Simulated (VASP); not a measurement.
# Dynamics of MoS2 at finite temperature, part 2 of 4

Wanted: temperature, pressure and structure of MoS2 along a short trajectory. The start is a cell from a database of measured crystal structures.

VASP 6.6.1; PBE, no spin polarisation; plane waves and PAW (Mo, S).

So far. Step 2 (Relax the host): The run ended after 12 ionic steps, 0.066 eV below its first step, once forces and stress met EDIFFG = -0.02. Step 2 (Relax the host): An edge changed by 9 % against the database cell. Without a dispersion term, weakly bound directions of a crystal swell by this much or more. The relaxed cell has a = 3.181, c = 13.448 Å (conventional setting).

The database entry behind the starting cell differs from later determinations by our own check (about 0.3 % long), so it need not match the best structure at ambient conditions.

## 3. Relax the host again, on a new basis

The volume changed by more than 5 %, so the plane waves of the start no longer fit; a second relaxation removes that error.

INCAR reads:

```
SYSTEM = MoS2
PREC = Accurate
ENCUT = 350
EDIFF = 1E-06
NELM = 120
ISMEAR = 0
SIGMA = 0.1
LREAL = .FALSE.
ALGO = Normal
GGA = PE
NBANDS = 24
LASPH = .TRUE.
LORBIT = 11
LWAVE = .FALSE.
LCHARG = .FALSE.
KPAR = 4
IBRION = 2
NSW = 30
ISIF = 3
EDIFFG = -0.02
POTIM = 0.4
```

POSCAR reads:

```
MoS2
1.0
    3.1814430457      0.0000000000      0.0000000000
   -1.5907215229      2.7552104983      0.0000000000
    0.0000000000      0.0000000000     13.4482997199
Mo S
2 4
Direct
    0.6666666667      0.3333333333      0.7500000000
    0.3333333333      0.6666666667      0.2500000000
    0.6666666667      0.3333333333      0.3662936307
    0.3333333333      0.6666666667      0.8662936307
    0.6666666667      0.3333333333      0.1337063693
    0.3333333333      0.6666666667      0.6337063693
```

KPOINTS reads:

```
Automatic mesh
0
Gamma
7 7 2
0 0 0
```

Potentials, in the order of the species: Mo and S (PBE family, release 64).

Run with:

```console
> mpirun -np 4 vasp_std
```

What it wrote:

```text
[... set-up lines as in an earlier step ...]
 entering main loop
       N       E                     dE             d eps       ncg     rms          rms(c)
DAV:   1     0.155332200672E+03    0.15533E+03   -0.12858E+04   768   0.952E+02
DAV:   2    -0.349676893463E+02   -0.19030E+03   -0.18338E+03  1056   0.226E+02
DAV:   3    -0.464992202519E+02   -0.11532E+02   -0.11471E+02  1000   0.583E+01
DAV:   4    -0.467484526804E+02   -0.24923E+00   -0.24871E+00  1016   0.905E+00
DAV:   5    -0.467539307699E+02   -0.54781E-02   -0.54743E-02  1016   0.134E+00    0.353E+01
DAV:   6    -0.444253811503E+02    0.23285E+01   -0.18106E+01   976   0.210E+01    0.135E+01
DAV:   7    -0.439981595716E+02    0.42722E+00   -0.89043E+00  1008   0.173E+01    0.979E+00
DAV:   8    -0.435968753430E+02    0.40128E+00   -0.12128E+00  1048   0.631E+00    0.233E+00
DAV:   9    -0.435986446699E+02   -0.17693E-02   -0.14275E-01  1072   0.203E+00    0.638E-01
DAV:  10    -0.435951876773E+02    0.34570E-02   -0.27409E-02  1080   0.938E-01    0.296E-01
DAV:  11    -0.435952723151E+02   -0.84638E-04   -0.32610E-03  1088   0.366E-01    0.766E-02
DAV:  12    -0.435952679333E+02    0.43818E-05   -0.39747E-04  1040   0.123E-01    0.443E-02
DAV:  13    -0.435952994817E+02   -0.31548E-04   -0.85867E-05   984   0.569E-02    0.317E-02
DAV:  14    -0.435953015698E+02   -0.20881E-05   -0.16957E-05  1016   0.255E-02    0.902E-03
DAV:  15    -0.435953017564E+02   -0.18664E-06   -0.38606E-06   984   0.100E-02
   1 F= -.43595302E+02 E0= -.43595302E+02  d E =-.435953E+02
 curvature:   0.00 expect dE= 0.000E+00 dE for cont linesearch  0.000E+00
 trial: gam= 0.00000 g(F)=  0.207E-04 g(S)=  0.141E-03 ort = 0.000E+00 (trialstep = 0.100E+01)
 search vector abs. value=  0.162E-03
 bond charge predicted
       N       E                     dE             d eps       ncg     rms          rms(c)
DAV:   1    -0.435956230508E+02   -0.32148E-03   -0.89983E-03   816   0.491E-01    0.147E-01
DAV:   2    -0.435954443326E+02    0.17872E-03   -0.37377E-04   848   0.114E-01    0.729E-02
DAV:   3    -0.435953899532E+02    0.54379E-04   -0.12268E-04   880   0.477E-02    0.259E-02
DAV:   4    -0.435953825036E+02    0.74496E-05   -0.19470E-05   936   0.243E-02    0.144E-02
DAV:   5    -0.435953817690E+02    0.73458E-06   -0.31138E-06   784   0.117E-02
   2 F= -.43595382E+02 E0= -.43595382E+02  d E =-.800126E-04
[... from here on, the cycles between the ionic steps are left out ...]
   3 F= -.43595376E+02 E0= -.43595376E+02  d E =-.746560E-04
   4 F= -.43595420E+02 E0= -.43595420E+02  d E =-.438933E-04
   5 F= -.43595544E+02 E0= -.43595544E+02  d E =-.167860E-03
   6 F= -.43595750E+02 E0= -.43595750E+02  d E =-.373881E-03
   7 F= -.43596011E+02 E0= -.43596011E+02  d E =-.635049E-03
   8 F= -.43596159E+02 E0= -.43596159E+02  d E =-.147762E-03
   9 F= -.43596501E+02 E0= -.43596501E+02  d E =-.489706E-03
  10 F= -.43596727E+02 E0= -.43596727E+02  d E =-.715556E-03
  11 F= -.43596731E+02 E0= -.43596731E+02  d E =-.719704E-03
  12 F= -.43596871E+02 E0= -.43596871E+02  d E =-.140282E-03
  13 F= -.43597192E+02 E0= -.43597192E+02  d E =-.460963E-03
  14 F= -.43597399E+02 E0= -.43597399E+02  d E =-.667886E-03
  15 F= -.43597633E+02 E0= -.43597633E+02  d E =-.233984E-03
  16 F= -.43597631E+02 E0= -.43597631E+02  d E =-.232197E-03
  17 F= -.43597802E+02 E0= -.43597802E+02  d E =-.170503E-03
 trial-energy change:   -0.000171  1 .order   -0.000180   -0.000217   -0.000142
 step:   1.6214(harm=  1.6214)  dis= 0.00555  next Energy=   -43.597945 (dE=-0.314E-03)
 bond charge predicted
       N       E                     dE             d eps       ncg     rms          rms(c)
DAV:   1    -0.435983074154E+02   -0.50522E-03   -0.84062E-02   792   0.135E+00    0.245E-01
DAV:   2    -0.435980479172E+02    0.25950E-03   -0.39737E-03   816   0.358E-01    0.146E-01
DAV:   3    -0.435979423469E+02    0.10557E-03   -0.11684E-04   944   0.588E-02    0.910E-02
DAV:   4    -0.435978652418E+02    0.77105E-04   -0.25185E-04   840   0.729E-02    0.347E-02
DAV:   5    -0.435978645270E+02    0.71479E-06   -0.13366E-05   872   0.229E-02    0.180E-02
DAV:   6    -0.435978607395E+02    0.37875E-05   -0.83489E-06   824   0.162E-02    0.639E-03
DAV:   7    -0.435978604310E+02    0.30849E-06   -0.62995E-07   408   0.515E-03
  18 F= -.43597860E+02 E0= -.43597860E+02  d E =-.229182E-03
 curvature:  -3.24 expect dE=-0.418E-03 dE for cont linesearch -0.181E-04
 trial: gam= 0.00000 g(F)=  0.129E-05 g(S)=  0.128E-03 ort =-0.930E-04 (trialstep = 0.773E+00)
 search vector abs. value=  0.129E-03
 reached required accuracy - stopping structural energy minimisation
```

It took 95 s on 4 MPI ranks of AMD EPYC 7R43, shared host; peak memory 0.69 GiB; 6.2 min of CPU time.

Parts of OUTCAR (step 3):

```text
  LATTYP: Found a hexagonal cell.
 ALAT       =     3.1814430457
 C/A-ratio  =     4.2271068590

 Found     16 irreducible k-points:

   dimension x,y,z NGX =    20 NGY =   20 NGZ =   84
   dimension x,y,z NGXF=    40 NGYF=   40 NGZF=  168

   ENCUT  =  350.0 eV  25.72 Ry    5.07 a.u.   4.85  4.85 20.51*2*pi/ulx,y,z

   NELECT =      36.0000    total number of electrons

 E-fermi :   4.6577

 k-point     1 :       0.0000    0.0000    0.0000
  band No.  band energies     occupation
    ...
     14       2.4038      2.00000
     15       2.4038      2.00000
     16       2.7072      2.00000
     17       3.5809      2.00000
     18       4.2100      2.00000
     19       6.6643      0.00000
     20       6.6643      0.00000
     21       6.6711      0.00000
     22       6.6711      0.00000
     23       6.8771      0.00000
    ...

 k-point     2 :       0.1429    0.0000    0.0000
  band No.  band energies     occupation
    ...
     14       1.9797      2.00000
     15       2.6296      2.00000
     16       3.1291      2.00000
     17       3.5037      2.00000
     18       3.8500      2.00000
     19       6.1756      0.00000
     20       6.3981      0.00000
     21       6.4830      0.00000
     22       6.5331      0.00000
     23       6.5706      0.00000
    ...

  Total       -0.0990342     -0.0990342      0.0154962      0.0000000     -0.0000000     -0.0000000
  in kB       -1.3133441     -1.3133441      0.2055034      0.0000000     -0.0000000     -0.0000000
  external PRESSURE =      -0.8070616 kB  Pullay stress =       0.0000000 kB

  energy-cutoff  :      350.00
  volume of cell :      120.81
      direct lattice vectors                 reciprocal lattice vectors
     3.183663194 -0.000000000  0.000000000     0.314103578  0.181347785 -0.000000000
    -1.591831597  2.757133203 -0.000000000     0.000000000  0.362695570 -0.000000000
     0.000000000  0.000000000 13.763609076    -0.000000000  0.000000000  0.072655362

 POSITION                                       TOTAL-FORCE (eV/Angst)
 -----------------------------------------------------------------------------------
      1.59183      0.91904     10.32271         0.000000     -0.000000     -0.000000
     -0.00000      1.83809      3.44090         0.000000      0.000000     -0.000000
      1.59183      0.91904      5.00401        -0.000000     -0.000000     -0.002893
     -0.00000      1.83809     11.88581         0.000000      0.000000     -0.002893
      1.59183      0.91904      1.87779        -0.000000      0.000000      0.002893
     -0.00000      1.83809      8.75960         0.000000      0.000000      0.002893
 -----------------------------------------------------------------------------------
    total drift:                               -0.000000      0.000000     -0.000000

  FREE ENERGIE OF THE ION-ELECTRON SYSTEM (eV)
  ---------------------------------------------------
  free  energy   TOTEN  =       -43.5978604310 eV

  energy  without entropy=      -43.5978604310  energy(sigma->0) =      -43.59786043

 total charge
# of ion       s       p       d       tot
------------------------------------------
    1        0.416   0.598   4.403   5.416
    2        0.416   0.598   4.403   5.416
    3        1.364   2.330   0.000   3.694
    4        1.364   2.330   0.000   3.694
    5        1.364   2.330   0.000   3.694
    6        1.364   2.330   0.000   3.694
--------------------------------------------------
tot          6.289  10.516   8.805  25.610

[... 4 parts as in an earlier step ...]

[... 7 further parts left out ...]
```

CONTCAR:

```
MoS2
   1.00000000000000
     3.1836631939897728   -0.0000000000000382    0.0000000000000000
    -1.5918315970449548    2.7571332031191926   -0.0000000000000000
     0.0000000000000000    0.0000000000000000   13.7636090762377883
  Mo              S
     2     4
Direct
     0.6666666667000030    0.3333333332999970    0.7500000000000000
     0.3333333332999970    0.6666666667000030    0.2500000000000000
     0.6666666667000030    0.3333333332999970    0.3635681551478938
     0.3333333332999970    0.6666666667000030    0.8635681551478939
     0.6666666667000030    0.3333333332999970    0.1364318448521063
     0.3333333332999970    0.6666666667000030    0.6364318448521061
```

Step by step:

| step | energy less that of the first step (eV) | largest force (eV/Å) | pressure (GPa) | volume (Å³) |
| --- | --- | --- | --- | --- |
| 1 | 0.0000 | 0.0116 | 0.11 | 117.88 |
| 2 | -0.0001 | 0.0343 | -0.05 | 118.06 |
| 3 | -0.0001 | 0.0387 | -0.09 | 118.09 |
| 4 | -0.0001 | 0.0387 | -0.10 | 118.14 |
| 5 | -0.0002 | 0.0398 | -0.13 | 118.26 |
| 6 | -0.0004 | 0.0417 | -0.20 | 118.50 |
| 7 | -0.0007 | 0.0453 | -0.33 | 118.98 |
| 8 | -0.0009 | 0.0374 | -0.28 | 118.99 |
| 9 | -0.0012 | 0.0139 | -0.12 | 119.03 |
| 10 | -0.0014 | 0.0338 | 0.18 | 119.10 |
| 11 | -0.0014 | 0.0267 | 0.14 | 119.09 |
| 12 | -0.0016 | 0.0243 | 0.15 | 119.16 |
| 13 | -0.0019 | 0.0191 | 0.19 | 119.39 |
| 14 | -0.0021 | 0.0077 | 0.28 | 119.83 |
| 15 | -0.0023 | 0.0321 | 0.00 | 120.29 |
| 16 | -0.0023 | 0.0345 | -0.02 | 120.32 |
| 17 | -0.0025 | 0.0236 | -0.03 | 120.49 |
| 18 | -0.0026 | 0.0029 | -0.08 | 120.81 |

| conventional cell, symmetrised | before | after | change |
| --- | --- | --- | --- |
| a (Å) | 3.181 | 3.184 | +0.1 % |
| b (Å) | 3.181 | 3.184 | +0.1 % |
| c (Å) | 13.448 | 13.764 | +2.3 % |
| volume (Å³/atom) | 19.65 | 20.14 | +2.5 % |

The atoms that moved most (Å, as changes of fractional coordinates times the final cell):

| atom | dx | dy | dz | length |
| --- | --- | --- | --- | --- |
| S3 | 0.000 | 0.000 | -0.038 | 0.038 |
| S5 | 0.000 | 0.000 | 0.038 | 0.038 |
| S6 | 0.000 | 0.000 | 0.038 | 0.038 |
| S4 | 0.000 | 0.000 | -0.038 | 0.038 |

The relaxed structure:

```xyz
6
Lattice="3.1837 0.0000 0.0000 -1.5918 2.7571 0.0000 0.0000 0.0000 13.7636" Properties=species:S:1:pos:R:3 pbc="T T T"
Mo    1.5918    0.9190   10.3227
Mo    0.0000    1.8381    3.4409
S     1.5918    0.9190    5.0040
S     0.0000    1.8381   11.8858
S     1.5918    0.9190    1.8778
S     0.0000    1.8381    8.7596
```

This step gave:

```yaml
electronic_cycles: 115
free_energy_toten: -43.60 eV
fermi_energy: 4.658 eV
gap_on_the_k_mesh: 1.470 eV
least_direct_gap_on_the_k_mesh: 2.082 eV
```

The run ended after 18 ionic steps, 0.003 eV below its first step, once forces and stress met EDIFFG = -0.02.

(Part 2 of 4 ends here.)

[Lines on the potential files, build, host, timing and source positions are cut from VASP's logs without a mark.]

[Logs are printed without paths, hosts, clocks, repeated set-up lines and the standing remarks that a program may print on its own settings, such as how far it seeks lower states.]

[Hosts, paths, dates, database ids (printed as entryN), source tags and the programs' standing remarks are cut or masked in the printed files.]

[Runs that stopped without an error message from VASP are left out.]
